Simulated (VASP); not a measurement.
# Cd3Ag (P-6m2) in VASP: further runs

Runs on Cd3Ag. Level: PBEsol. Tasks: single point.

All numbers are computed with VASP 6.6.1; they aren't measurements. Logs are shortened: lines on timing, memory, paths and dates and some standing lists are left out, and cuts for length are marked.

## (1) The cell of the first run

The structure is hexagonal, space group P-6m2 (No. 187). Conventional cell: a = 2.930 Å, b = 2.930 Å, c = 9.681 Å, α = 90.00°, β = 90.00°, γ = 120.00°. Around Cd (site symmetry -6m2) lie 12 Cd at 2.93 to 3.23 Å. Around Cd (site symmetry 3m) lie 3 Ag at 2.69 Å and 6 Cd at 2.93 Å. Ag (site symmetry -6m2) has 6 Cd at 2.69 Å and 6 Ag at 2.93 Å as nearest neighbours.

The cell comes from a database or a generator and needn't be the stable form of this composition.

## (2) Single point, PBEsol (strained and moved within a subgroup)

Input file INCAR:

```
PREC = Accurate
ENCUT = 520
EDIFF = 1E-6
ISMEAR = 0
SIGMA = 0.1
LREAL = False
LASPH = True
NELM = 100
ALGO = Normal
ISIF = 2
LWAVE = False
LCHARG = False
GGA = PS
NBANDS = 32
```

Input file KPOINTS:

```
regular mesh
0
Gamma
  15 15 6
```

Input file POSCAR:

```
Cd3Ag
1.0
    2.9297980542      0.0000000000      0.0000000000
   -1.4648990272      2.5372795430      0.0000000000
    0.0000000000      0.0000000000      9.6807781162
Cd Ag
3 1
Direct
    0.0000000000      0.0000000000      0.5000000000
    0.6666666700      0.3333333300      0.2158190067
    0.6666666700      0.3333333300      0.7841809933
    0.0000000000      0.0000000000      0.0000000000
```

Potentials or basis: VASP PAW PBE potentials, release 64 (Cd, Ag).

Command:

```
cat potpaw_PBE.64/Cd/POTCAR potpaw_PBE.64/Ag/POTCAR > POTCAR
mpirun -np 1 vasp_std > vasp.out
```

OUTCAR:

```text
PREC = Accurate
   ENCUT = 520
   EDIFF = 1E-6
   ISMEAR = 0
   LREAL = False
   LASPH = True
   NELM = 100
   ISIF = 2
   GGA = PS

 ion  position               nearest neighbor table
   1  0.000  0.000  0.500-   2 3.23   3 3.23   2 3.23   3 3.23   2 3.23   3 3.23
   2  0.667  0.333  0.216-   4 2.69   4 2.69   4 2.69   1 3.23   1 3.23   1 3.23
   3  0.667  0.333  0.784-   4 2.69   4 2.69   4 2.69   1 3.23   1 3.23   1 3.23
   4  0.000  0.000  0.000-   2 2.69   3 2.69   2 2.69   3 2.69   2 2.69   3 2.69

  LATTYP: Found a hexagonal cell.
 ALAT       =     2.9297980542
 C/A-ratio  =     3.3042475751

  Lattice vectors:

 A1 = (   2.9297980542,   0.0000000000,   0.0000000000)
 A2 = (  -1.4648990272,   2.5372795430,   0.0000000000)
 A3 = (   0.0000000000,   0.0000000000,   9.6807781162)

Analysis of symmetry for initial positions (statically):
=====================================================================
 Subroutine PRICEL returns:
 Original cell was already a primitive cell.

 Routine SETGRP: Setting up the symmetry group for a
 hexagonal supercell.

 Subroutine GETGRP returns: Found 12 space group operations
 (whereof 12 operations were pure point group operations)
 out of a pool of 24 trial point group operations.

The static configuration has the point symmetry D_3h.

Analysis of symmetry for dynamics (positions and initial velocities):
=====================================================================
 Subroutine PRICEL returns:
 Original cell was already a primitive cell.

 Routine SETGRP: Setting up the symmetry group for a
 hexagonal supercell.

 Subroutine GETGRP returns: Found 12 space group operations
 (whereof 12 operations were pure point group operations)
 out of a pool of 24 trial point group operations.

The dynamic configuration has the point symmetry D_3h.

 Subroutine INISYM returns: Found 12 space group operations
 (whereof 12 operations are pure point group operations),
 and found     1 'primitive' translations

----------------------------------------------------------------------------------------

                                     Primitive cell

  volume of cell :      71.9642

  direct lattice vectors                    reciprocal lattice vectors
     2.929798054  0.000000000  0.000000000     0.341320453  0.197061456  0.000000000
    -1.464899027  2.537279543  0.000000000     0.000000000  0.394122911  0.000000000
     0.000000000  0.000000000  9.680778116     0.000000000  0.000000000  0.103297482

  length of vectors
     2.929798054  2.929798054  9.680778116     0.394122911  0.394122911  0.103297482

  position of ions in fractional coordinates (direct lattice)
     0.000000000  0.000000000  0.500000000
     0.666666670  0.333333330  0.215819007
     0.666666670  0.333333330  0.784180993
     0.000000000  0.000000000  0.000000000

  ion indices of the primitive-cell ions
   primitive index   ion index
                 1           1
                 2           2
                 3           3
                 4           4

----------------------------------------------------------------------------------------

 KPOINTS: regular mesh

Automatic generation of k-mesh.
 Grid dimensions read from file:
 generate k-points for:   15   15    6

 Generating k-lattice:

  Cartesian coordinates                     Fractional coordinates (reciprocal lattice)
     0.022754697  0.013137430  0.000000000     0.066666667 -0.000000000  0.000000000
     0.000000000  0.026274861  0.000000000     0.000000000  0.066666667  0.000000000
     0.000000000  0.000000000  0.017216247     0.000000000  0.000000000  0.166666667

  Length of vectors
     0.026274861  0.026274861  0.017216247

  Shift w.r.t. Gamma in fractional coordinates (k-lattice)
     0.000000000  0.000000000  0.000000000

 Subroutine IBZKPT returns following result:
 ===========================================

 Found    108 irreducible k-points:

 Following reciprocal coordinates:
            Coordinates               Weight
  0.000000  0.000000  0.000000      1.000000
  0.066667 -0.000000  0.000000      6.000000
  0.133333 -0.000000  0.000000      6.000000
  0.200000 -0.000000  0.000000      6.000000
  0.266667 -0.000000  0.000000      6.000000
  0.333333 -0.000000  0.000000      6.000000
[... 16 lines left out ...]
  0.333333  0.200000  0.000000     12.000000
  0.400000  0.200000  0.000000      6.000000
 [... further k-points ...]
   k-points           NKPTS =    108   k-points in BZ     NKDIM =    108   number of bands    NBANDS=     32
   number of dos      NEDOS =    301   number of ions     NIONS =      4
   total plane-waves  NPLWV =  41472
   dimension x,y,z NGX =    24 NGY =   24 NGZ =   72
   dimension x,y,z NGXF=    48 NGYF=   48 NGZF=  144
   ions per type =               3   1
   NGX,Y,Z   is equivalent  to a cutoff of  13.62, 13.62, 12.36 a.u.
   NGXF,Y,Z  is equivalent  to a cutoff of  27.24, 27.24, 24.73 a.u.
 SYSTEM =  unknown system
   PREC   = accura    normal or accurate (medium, high low for compatibility)
   ISTART =      0    job   : 0-new  1-cont  2-samecut
   ICHARG =      2    charge: 1-file 2-atom 10-const
   ISPIN  =      1    spin polarized calculation?
   LNONCOLLINEAR =      F non collinear calculations
   LSORBIT =      F    spin-orbit coupling
   LASPH  =      T    aspherical Exc in radial PAW
   ENCUT  =  520.0 eV  38.22 Ry    6.18 a.u.   5.45  5.45 18.00*2*pi/ulx,y,z
   NELM   =    100;   NELMIN=  2; NELMDL= -5     # of ELM steps
   EDIFF  = 0.1E-05   stopping-criterion for ELM
   LREAL  =      F    real-space projection
   EDIFFG = 0.1E-04   stopping-criterion for IOM
   NSW    =      0    number of steps for IOM
   IBRION =     -1    ionic relax: 0-MD 1-quasi-New 2-CG
   NFREE  =      0    steps in history (QN), initial steepest desc. (CG)
   ISIF   =      2    stress and relaxation
   ISYM   =      2    0-nonsym 1-usesym 2-fastsym
   POTIM  = 0.5000    time-step for ionic-motion
   TEBEG  =    0.0;   TEEND  =   0.0 temperature during run
   PSTRESS=    0.0 pullay stress
   NELECT =      47.0000    total number of electrons
   NUPDOWN=      -1.0000    fix difference up-down
   EMIN   =  10.00;   EMAX   =-10.00  energy-range for DOS
   EFERMI =   0.00;   METHOD = LEGACY
   ISMEAR =     0;   SIGMA  =   0.10  broadening in eV -4-tet -1-fermi 0-gaus
   EFERMI_NEDOS =   21; number of points for ismear=-14 and -15
   IALGO  =     38    algorithm
   IMIX   =      4    mixing-type and parameters
     AMIX     =   0.40;   BMIX     =  1.00
     AMIX_MAG =   1.60;   BMIX_MAG =  1.00
  volume/ion in A,a.u.               =      17.99       121.41
  Fermi-wavevector in a.u.,A,eV,Ry     =   1.420372  2.684113 27.449154  2.017456
  Thomas-Fermi vector in A             =   2.541294
   LORBIT       =      0    0 simple, 1 ext, 2 COOP (PROOUT), +10 PAW based schemes
   GGA     = PS    functional components
   LHFCALC =     F    Hartree Fock is set to
   AEXX    =    0.0000 exact exchange contribution
   IVDW    =     0    specifies the selected vdW correction
   LEPSILON=     F    determine dielectric tensor
   LRPA    =     F    only Hartree local field effects (RPA)
 non-spin polarized calculation
 Gauss-broadening in eV      SIGMA  =   0.10
  energy-cutoff  :      520.00
  volume of cell :       71.96
 maximum number of plane-waves:      1992
 NGX is ok and might be reduce to    24
   NGX = 11   NGY = 11   NGZ = 35

 number of electron      46.9999999 magnetization

 Free energy of the ion-electron system (eV)
  ---------------------------------------------------
  ext. energy  EPLUGINS =         0.00000000
  ---------------------------------------------------
  free energy    TOTEN  =        -6.52785620 eV

  energy without entropy =       -6.52057388  energy(sigma->0) =       -6.52421504

 E-fermi :   5.1843     XC(G=0): -12.1646

 val. band max:        5.1789195165   @ k =   0.4000   0.0667   0.3333
 cond. band min:       5.2033289673   @ k =   0.0000   0.0000   0.1667
 fundamental gap:      0.0244094507
 Fermi energy:         5.1843172910

 k-point     1 :       0.0000    0.0000    0.0000
  band No.  band energies     occupation
      1      -5.1287      2.00000
      2      -4.9782      2.00000
      3      -4.7816      2.00000
      4      -4.5871      2.00000
      5      -4.3853      2.00000
      6      -4.3853      2.00000
[... 24 lines left out ...]
     31      20.4385      0.00000
     32      20.4385      0.00000

 k-point     2 :       0.0667   -0.0000    0.0000
  band No.  band energies     occupation
      1      -5.0682      2.00000
      2      -4.9188      2.00000
      3      -4.7104      2.00000
      4      -4.5253      2.00000
      5      -4.4064      2.00000
      6      -4.3503      2.00000
[... 24 lines left out ...]
     31      19.4920      0.00000
     32      19.7647      0.00000

 k-point     3 :       0.1333   -0.0000    0.0000
  band No.  band energies     occupation
      1      -4.9354      2.00000
      2      -4.7887      2.00000
      3      -4.5841      2.00000
      4      -4.4674      2.00000
      5      -4.4428      2.00000
      6      -4.2908      2.00000
[... 24 lines left out ...]
     31      18.0495      0.00000
     32      19.2744      0.00000

 k-point     4 :       0.2000   -0.0000    0.0000
  band No.  band energies     occupation
      1      -4.8709      2.00000
      2      -4.7597      2.00000
      3      -4.5620      2.00000
      4      -4.4787      2.00000
      5      -4.3982      2.00000
      6      -4.3520      2.00000
[... 24 lines left out ...]
     31      16.6691      0.00000
     32      18.6340      0.00000

 k-point     5 :       0.2667   -0.0000    0.0000
  band No.  band energies     occupation
      1      -4.9559      2.00000
      2      -4.8604      2.00000
      3      -4.6767      2.00000
      4      -4.5438      2.00000
      5      -4.4084      2.00000
      6      -4.3564      2.00000
[... 584 lines left out ...]
     31      12.5767      0.00000
     32      14.9661      0.00000

 k-point    22 :       0.2667    0.2000    0.0000
  band No.  band energies     occupation
      1      -4.8123      2.00000
      2      -4.6916      2.00000
      3      -4.6773      2.00000
      4      -4.6475      2.00000
      5      -4.5055      2.00000
      6      -4.3887      2.00000
[... 24 lines left out ...]
     31      11.7364      0.00000
     32      14.7362      0.00000

 k-point    23 :       0.3333    0.2000    0.0000
  band No.  band energies     occupation
      1      -4.8593      2.00000
      2      -4.7258      2.00000
      3      -4.7246      2.00000
      4      -4.6945      2.00000
      5      -4.5245      2.00000
      6      -4.4299      2.00000
[... 24 lines left out ...]
     31      11.3162      0.00000
     32      12.9182      0.00000

 k-point    24 :       0.4000    0.2000    0.0000
  band No.  band energies     occupation
      1      -4.8770      2.00000
      2      -4.7503      2.00000
      3      -4.7356      2.00000
      4      -4.7028      2.00000
      5      -4.5399      2.00000
      6      -4.4462      2.00000
[... 24 lines left out ...]
     31      11.2107      0.00000
     32      11.7168      0.00000

 [... further k-points ...]
[... 5 lines left out ...]
  --------------------------------------------------------------------------------------
  -------------------------------------------------------------------------------------
  Total        5.3141808      5.3141808      6.1889277     -0.0000000     -0.0000000      0.0000000
  in kB      118.3125027    118.3125027    137.7874676     -0.0000000     -0.0000000      0.0000000
  external PRESSURE =     124.8041576 kB  Pullay stress =       0.0000000 kB

 VOLUME and BASIS-vectors are now :
 -----------------------------------------------------------------------------
  energy-cutoff  :      520.00
  volume of cell :       71.96
      direct lattice vectors                 reciprocal lattice vectors
     2.929798054  0.000000000  0.000000000     0.341320453  0.197061456  0.000000000
    -1.464899027  2.537279543  0.000000000     0.000000000  0.394122911  0.000000000
     0.000000000  0.000000000  9.680778116     0.000000000  0.000000000  0.103297482

 POSITION                                       TOTAL-FORCE (eV/Angst)
 -----------------------------------------------------------------------------------
      0.00000      0.00000      4.84039        -0.000000      0.000000      0.000000
      1.46490      0.84576      2.08930        -0.000000     -0.000000      1.710739
      1.46490      0.84576      7.59148        -0.000000      0.000000     -1.710739
      0.00000      0.00000      0.00000         0.000000      0.000000      0.000000
 -----------------------------------------------------------------------------------
    total drift:                               -0.000007      0.000004      0.000000

  FREE ENERGIE OF THE ION-ELECTRON SYSTEM (eV)
  ---------------------------------------------------
  free  energy   TOTEN  =        -6.5278561977 eV

  energy  without entropy=       -6.5205738828  energy(sigma->0) =       -6.52421504
```

It took 2.1 min on 1 thread of AMD EPYC 9R14 (Zen 4), shared host; peak memory 0.32 GiB.

What came out:

```yaml
Free_energy: -6.5279 eV
Pressure: 12.5 GPa
Largest_force: 1.711 eV/Å
Band_gap_on_the_k_mesh: none (metal or under the smearing width)
```

Forces in eV/Å, atoms in the order of the input:
```
Cd   0.000  0.000  0.000
Cd   0.000  0.000  1.711
Cd   0.000  0.000 -1.711
Ag   0.000  0.000  0.000
```

Caveat: the PAW data sets were made with another functional, which shifts forces and pressure a little.

## (3) Single point, PBEsol (Ag replaced by Ru, lengths x 1.001, strained and moved within the space group)

Input file INCAR:

```
  PREC = Accurate
  ENCUT = 520
  EDIFF = 1E-7
  ISMEAR = 0
  SIGMA = 0.1
  LREAL = F
  LASPH = T
  NELM = 100
  ALGO = Normal
  ISIF = 2
  LWAVE = F
  LCHARG = F
  GGA = PS
  NBANDS = 33
```

KPOINTS is that of step 2.

Input file POSCAR:

```
Cd3Ru
1.0
    3.0952814056      0.0000000000      0.0000000000
   -1.5476407028      2.6805923292      0.0000000000
    0.0000000000      0.0000000000      9.0367221753
Cd Ru
3 1
Direct
    0.0000000000      0.0000000000      0.5000000000
    0.6666666700      0.3333333300      0.2231493178
    0.6666666700      0.3333333300      0.7768506822
    0.0000000000      0.0000000000      0.0000000000
```

Potentials or basis: VASP PAW PBE potentials, release 64 (Cd, Ru_pv).

Command:

```
cat potpaw_PBE.64/Cd/POTCAR potpaw_PBE.64/Ru_pv/POTCAR > POTCAR
mpirun -np 1 vasp_std > vasp.out
```

It took 2.4 min on 1 thread of AMD EPYC 9R14 (Zen 4), shared host; peak memory 0.32 GiB.

It converged, with:

```
Free energy            : -12.4775 eV
Pressure               : -0.1 GPa
Largest force          : 0.860 eV/Å
Band gap on the k mesh : none (metal or under the smearing width)
```

Forces in eV/Å, atoms in the order of the input:
```
Cd   0.000  0.000  0.000
Cd   0.000  0.000  0.860
Cd   0.000  0.000 -0.860
Ru   0.000  0.000  0.000
```

Stress tensor (GPa, compression positive):
```
-3.48  0.00  0.00
 0.00 -3.48  0.00
 0.00  0.00  6.58
```

Levels at points of the mesh, in eV from the Fermi level:
| k point | band 21 | band 22 | band 23 | band 24 | band 25 | band 26 | band 27 | band 28 | band 29 | band 30 |
| --- | --- | --- | --- | --- | --- | --- | --- | --- | --- | --- |
| (0.00, 0.00, 0.00) | -6.12 | -2.32 | -1.14 | -1.14 | -0.64 | 0.07 | 0.07 | 2.46 | 10.07 | 11.91 |
| (0.00, 0.00, 0.50) | -3.90 | -3.65 | -1.49 | -1.14 | -1.14 | 0.07 | 0.07 | 4.55 | 7.35 | 11.91 |

Caveat: the PAW data sets were made with another functional, which shifts forces and pressure a little.
